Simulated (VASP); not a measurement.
# ScCu3 (I4/mmm) in VASP: single point with r2SCAN

Aim: the single point of ScCu3 with r2SCAN.

All numbers are computed with VASP 6.6.1; they aren't measurements. Logs are shortened: lines on timing, memory, paths and dates and some standing lists are left out, and cuts for length are marked.

## Step 1: The cell of the first run

It takes space group I4/mmm (No. 139, tetragonal). Conventional cell: a = 3.883 Å, b = 3.883 Å, c = 7.379 Å, α = 90.00°, β = 90.00°, γ = 90.00°. Sc (site symmetry 4/mmm) has 12 Cu at 2.68 to 2.75 Å within 3.5 Å. Cu (site symmetry -4m2) has 4 Sc at 2.68 Å and 8 Cu at 2.68 to 2.75 Å within 3.5 Å. Cu (site symmetry 4/mmm) has 8 Cu at 2.68 Å and 4 Sc at 2.75 Å within 3.5 Å.

## Step 2: Single point, r2SCAN

Contents of POSCAR:

```
ScCu3
1.0
   -1.9414732700      1.9414732700      3.6896622200
    1.9414732700     -1.9414732700      3.6896622200
    1.9414732700      1.9414732700     -3.6896622200
Sc Cu
1 3
Direct
    0.0000000000      0.0000000000      0.0000000000
    0.7500000000      0.2500000000      0.5000000000
    0.2500000000      0.7500000000      0.5000000000
    0.5000000000      0.5000000000      0.0000000000
```

Contents of INCAR.step1:

```
  PREC = Accurate
  ENCUT = 660
  ISMEAR = 0
  SIGMA = 0.1
  LREAL = False
  LASPH = True
  NELM = 120
  NBANDS = 30
  GGA = PE
  ALGO = Normal
  EDIFF = 1E-5
  LWAVE = True
  LCHARG = False
  GGA_COMPAT = False
```

Contents of INCAR.step2:

```
  PREC = Accurate
  ENCUT = 660
  EDIFF = 1E-6
  ISMEAR = 0
  SIGMA = 0.1
  LREAL = False
  LASPH = True
  NELM = 120
  ALGO = Normal
  ISIF = 2
  LWAVE = False
  LCHARG = True
  METAGGA = R2SCAN
  LMIXTAU = True
  LELF = True
  LVHAR = True
  NBANDS = 30
  ISTART = 1
  GGA_COMPAT = False
```

Contents of KPOINTS:

```
Automatic mesh
0
Gamma
  6 6 6
```

Potentials or basis: VASP PAW PBE potentials, release 64 (Sc_sv, Cu).

Run with:

```console
> cat potpaw_PBE.64/Sc_sv/POTCAR potpaw_PBE.64/Cu/POTCAR > POTCAR
> cp INCAR.step1 INCAR
> mpirun -np 1 vasp_std > vasp.out
> cp INCAR.step2 INCAR
> mpirun -np 1 vasp_std > vasp.out
```

OUTCAR:

```text
PREC = Accurate
   ENCUT = 660
   EDIFF = 1E-6
   ISMEAR = 0
   LREAL = False
   LASPH = True
   NELM = 120
   ISIF = 2
   METAGGA = R2SCAN
   ISTART = 1

 ion  position               nearest neighbor table
   1  0.000  0.000  0.000-   2 2.68   3 2.68   2 2.68   3 2.68   2 2.68   3 2.68   2 2.68   3 2.68
                             4 2.75   4 2.75   4 2.75   4 2.75
   2  0.750  0.250  0.500-   4 2.68   1 2.68   1 2.68   4 2.68   1 2.68   4 2.68   4 2.68   1 2.68
                             3 2.75   3 2.75   3 2.75   3 2.75
   3  0.250  0.750  0.500-   1 2.68   4 2.68   1 2.68   4 2.68   1 2.68   4 2.68   1 2.68   4 2.68
                             2 2.75   2 2.75   2 2.75   2 2.75
   4  0.500  0.500  0.000-   3 2.68   2 2.68   2 2.68   3 2.68   2 2.68   3 2.68   3 2.68   2 2.68
                             1 2.75   1 2.75   1 2.75   1 2.75

  LATTYP: Found a body centered tetragonal cell.
 ALAT       =     3.8829465400
 C/A-ratio  =     1.9004445114

  Lattice vectors:

 A1 = (  -1.9414732700,   1.9414732700,   3.6896622200)
 A2 = (   1.9414732700,  -1.9414732700,   3.6896622200)
 A3 = (   1.9414732700,   1.9414732700,  -3.6896622200)

Analysis of symmetry for initial positions (statically):
=====================================================================
 Subroutine PRICEL returns:
 Original cell was already a primitive cell.

 Routine SETGRP: Setting up the symmetry group for a
 body centered tetragonal supercell.

 Subroutine GETGRP returns: Found 16 space group operations
 (whereof 16 operations were pure point group operations)
 out of a pool of 16 trial point group operations.

The static configuration has the point symmetry D_4h.

Analysis of symmetry for dynamics (positions and initial velocities):
=====================================================================
 Subroutine PRICEL returns:
 Original cell was already a primitive cell.

 Routine SETGRP: Setting up the symmetry group for a
 body centered tetragonal supercell.

 Subroutine GETGRP returns: Found 16 space group operations
 (whereof 16 operations were pure point group operations)
 out of a pool of 16 trial point group operations.

The dynamic configuration has the point symmetry D_4h.

 Subroutine INISYM returns: Found 16 space group operations
 (whereof 16 operations are pure point group operations),
 and found     1 'primitive' translations

----------------------------------------------------------------------------------------

                                     Primitive cell

  volume of cell :      55.6300

  direct lattice vectors                    reciprocal lattice vectors
    -1.941473270  1.941473270  3.689662220     0.000000000  0.257536381  0.135513760
     1.941473270 -1.941473270  3.689662220     0.257536381  0.000000000  0.135513760
     1.941473270  1.941473270 -3.689662220     0.257536381  0.257536381  0.000000000

  length of vectors
     4.599156903  4.599156903  4.599156903     0.291013688  0.291013688  0.364211443

  position of ions in fractional coordinates (direct lattice)
     0.000000000  0.000000000  0.000000000
     0.750000000  0.250000000  0.500000000
     0.250000000  0.750000000  0.500000000
     0.500000000  0.500000000  0.000000000

  ion indices of the primitive-cell ions
   primitive index   ion index
                 1           1
                 2           2
                 3           3
                 4           4

----------------------------------------------------------------------------------------

 KPOINTS: Automatic mesh

Automatic generation of k-mesh.
 Grid dimensions read from file:
 generate k-points for:    6    6    6

 Generating k-lattice:

  Cartesian coordinates                     Fractional coordinates (reciprocal lattice)
     0.000000000  0.042922730  0.022585627     0.166666667  0.000000000  0.000000000
     0.042922730  0.000000000  0.022585627     0.000000000  0.166666667  0.000000000
     0.042922730  0.042922730  0.000000000     0.000000000  0.000000000  0.166666667

  Length of vectors
     0.048502281  0.048502281  0.060701907

  Shift w.r.t. Gamma in fractional coordinates (k-lattice)
     0.000000000  0.000000000  0.000000000

 Subroutine IBZKPT returns following result:
 ===========================================

 Found     30 irreducible k-points:

 Following reciprocal coordinates:
            Coordinates               Weight
  0.000000  0.000000  0.000000      1.000000
  0.166667  0.000000 -0.000000      8.000000
  0.333333  0.000000 -0.000000      8.000000
  0.500000  0.000000 -0.000000      4.000000
  0.166667  0.166667 -0.000000      8.000000
  0.333333  0.166667 -0.000000     16.000000
[... 16 lines left out ...]
 -0.333333 -0.333333  0.166667      8.000000
 -0.166667 -0.333333  0.166667      8.000000
 [... further k-points ...]
   k-points           NKPTS =     30   k-points in BZ     NKDIM =     30   number of bands    NBANDS=     30
   number of dos      NEDOS =    301   number of ions     NIONS =      4
   total plane-waves  NPLWV =  64000
   dimension x,y,z NGX =    40 NGY =   40 NGZ =   40
   dimension x,y,z NGXF=    80 NGYF=   80 NGZF=   80
   ions per type =               1   3
   NGX,Y,Z   is equivalent  to a cutoff of  14.46, 14.46, 14.46 a.u.
   NGXF,Y,Z  is equivalent  to a cutoff of  28.92, 28.92, 28.92 a.u.
 SYSTEM =  unknown system
   PREC   = accura    normal or accurate (medium, high low for compatibility)
   ISTART =      1    job   : 0-new  1-cont  2-samecut
   ICHARG =      0    charge: 1-file 2-atom 10-const
   ISPIN  =      1    spin polarized calculation?
   LNONCOLLINEAR =      F non collinear calculations
   LSORBIT =      F    spin-orbit coupling
   LASPH  =      T    aspherical Exc in radial PAW
   ENCUT  =  660.0 eV  48.51 Ry    6.96 a.u.   9.63  9.63  9.63*2*pi/ulx,y,z
   NELM   =    120;   NELMIN=  2; NELMDL=  0     # of ELM steps
   EDIFF  = 0.1E-05   stopping-criterion for ELM
   LREAL  =      F    real-space projection
   EDIFFG = 0.1E-04   stopping-criterion for IOM
   NSW    =      0    number of steps for IOM
   IBRION =     -1    ionic relax: 0-MD 1-quasi-New 2-CG
   NFREE  =      0    steps in history (QN), initial steepest desc. (CG)
   ISIF   =      2    stress and relaxation
   ISYM   =      2    0-nonsym 1-usesym 2-fastsym
   POTIM  = 0.5000    time-step for ionic-motion
   TEBEG  =    0.0;   TEEND  =   0.0 temperature during run
   PSTRESS=    0.0 pullay stress
   NELECT =      44.0000    total number of electrons
   NUPDOWN=      -1.0000    fix difference up-down
   EMIN   =  10.00;   EMAX   =-10.00  energy-range for DOS
   EFERMI =   0.00;   METHOD = LEGACY
   ISMEAR =     0;   SIGMA  =   0.10  broadening in eV -4-tet -1-fermi 0-gaus
   EFERMI_NEDOS =   21; number of points for ismear=-14 and -15
   IALGO  =     38    algorithm
   IMIX   =      4    mixing-type and parameters
     AMIX     =   0.40;   BMIX     =  1.00
     AMIX_MAG =   1.60;   BMIX_MAG =  1.00
  volume/ion in A,a.u.               =      13.91        93.85
  Fermi-wavevector in a.u.,A,eV,Ry     =   1.513989  2.861023 31.186747  2.292161
  Thomas-Fermi vector in A             =   2.623706
   LORBIT       =      0    0 simple, 1 ext, 2 COOP (PROOUT), +10 PAW based schemes
   METAGGA = R2SCAN    functional components
   LHFCALC =     F    Hartree Fock is set to
   AEXX    =    0.0000 exact exchange contribution
   IVDW    =     0    specifies the selected vdW correction
   LEPSILON=     F    determine dielectric tensor
   LRPA    =     F    only Hartree local field effects (RPA)
 non-spin polarized calculation
 Gauss-broadening in eV      SIGMA  =   0.10
  energy-cutoff  :      660.00
  volume of cell :       55.63
 maximum number of plane-waves:      2168
 NGX is ok and might be reduce to    40
   NGX = 19   NGY = 19   NGZ = 19

 number of electron      44.0000002 magnetization

 Free energy of the ion-electron system (eV)
  ---------------------------------------------------
  ext. energy  EPLUGINS =         0.00000000
  ---------------------------------------------------
  free energy    TOTEN  =       -44.43017898 eV

  energy without entropy =      -44.41684394  energy(sigma->0) =      -44.42351146

 E-fermi :   6.5325     XC(G=0): -12.9970

 val. band max:        6.5308293296   @ k =  -0.1667   0.1667   0.0000
 cond. band min:       6.5838710153   @ k =   0.1667   0.1667  -0.0000
 fundamental gap:      0.0530416857
 Fermi energy:         6.5324578365

 k-point     1 :       0.0000    0.0000    0.0000
  band No.  band energies     occupation
      1     -44.8570      2.00000
      2     -22.5966      2.00000
      3     -22.5245      2.00000
      4     -22.5245      2.00000
      5      -2.0114      2.00000
      6       1.8744      2.00000
[... 22 lines left out ...]
     29      13.0327      0.00000
     30      14.6439      0.00000

 k-point     2 :       0.1667    0.0000   -0.0000
  band No.  band energies     occupation
      1     -44.8562      2.00000
      2     -22.5979      2.00000
      3     -22.5374      2.00000
      4     -22.5243      2.00000
      5      -1.6036      2.00000
      6       2.0161      2.00000
[... 22 lines left out ...]
     29      13.3802      0.00000
     30      14.0216      0.00000

 k-point     3 :       0.3333    0.0000   -0.0000
  band No.  band energies     occupation
      1     -44.8546      2.00000
      2     -22.6008      2.00000
      3     -22.5626      2.00000
      4     -22.5238      2.00000
      5      -0.4648      2.00000
      6       2.3241      2.00000
[... 22 lines left out ...]
     29      13.5582      0.00000
     30      14.4273      0.00000

 k-point     4 :       0.5000    0.0000   -0.0000
  band No.  band energies     occupation
      1     -44.8538      2.00000
      2     -22.6028      2.00000
      3     -22.5746      2.00000
      4     -22.5236      2.00000
      5       0.9067      2.00000
      6       1.3761      2.00000
[... 616 lines left out ...]
     29      13.6713      0.00000
     30      14.6528      0.00000

 k-point    23 :      -0.3333   -0.3333    0.1667
  band No.  band energies     occupation
      1     -44.8550      2.00000
      2     -22.6078      2.00000
      3     -22.5378      2.00000
      4     -22.5367      2.00000
      5      -0.1262      2.00000
      6       1.9724      2.00000
[... 22 lines left out ...]
     29      15.3029      0.00000
     30      15.3308      0.00000

 k-point    24 :      -0.1667   -0.3333    0.1667
  band No.  band energies     occupation
      1     -44.8558      2.00000
      2     -22.6053      2.00000
      3     -22.5378      2.00000
      4     -22.5248      2.00000
      5      -0.9316      2.00000
      6       2.0255      2.00000
[... 22 lines left out ...]
     29      13.9578      0.00000
     30      14.8001      0.00000

 [... further k-points ...]

------------------------ aborting loop because EDIFF is reached ----------------------------------------

  FORCE on cell =-STRESS in cart. coord.  units (eV):
  Direction    XX          YY          ZZ          XY          YZ          ZX
  --------------------------------------------------------------------------------------
  -------------------------------------------------------------------------------------
  Total        0.2008129      0.2008129      0.0657165      0.0000000      0.0000000      0.0000000
  in kB        5.7835283      5.7835283      1.8926732      0.0000000      0.0000000      0.0000000
  external PRESSURE =       4.4865766 kB  Pullay stress =       0.0000000 kB

 VOLUME and BASIS-vectors are now :
 -----------------------------------------------------------------------------
  energy-cutoff  :      660.00
  volume of cell :       55.63
      direct lattice vectors                 reciprocal lattice vectors
    -1.941473270  1.941473270  3.689662220     0.000000000  0.257536381  0.135513760
     1.941473270 -1.941473270  3.689662220     0.257536381  0.000000000  0.135513760
     1.941473270  1.941473270 -3.689662220     0.257536381  0.257536381  0.000000000

 POSITION                                       TOTAL-FORCE (eV/Angst)
 -----------------------------------------------------------------------------------
      0.00000      0.00000      0.00000         0.000000      0.000000     -0.000000
     -0.00000      1.94147      1.84483         0.000000     -0.000000      0.000000
      1.94147     -0.00000      1.84483        -0.000000      0.000000      0.000000
      0.00000      0.00000      3.68966         0.000000      0.000000     -0.000000
 -----------------------------------------------------------------------------------
    total drift:                               -0.000000     -0.000000      0.000000

  FREE ENERGIE OF THE ION-ELECTRON SYSTEM (eV)
  ---------------------------------------------------
  free  energy   TOTEN  =       -44.4301789841 eV

  energy  without entropy=      -44.4168439404  energy(sigma->0) =      -44.42351146
```

Wall time 15 min (1 thread of Intel Xeon 8259CL, shared host); peak memory 0.29 GiB.

Results:

```
Free energy            : -44.4302 eV
Pressure               : 0.4 GPa
Band gap on the k mesh : zero (bands 22 and 23 overlap by 1.87 eV)
```

Stress tensor (GPa, compression positive):
```
0.58 0.00 0.00
0.00 0.58 0.00
0.00 0.00 0.19
```

Caveat: the PAW data sets were made with another functional, which shifts forces and pressure a little.

The gap in the log of VASP goes by the Fermi energy; the results here count the filled bands.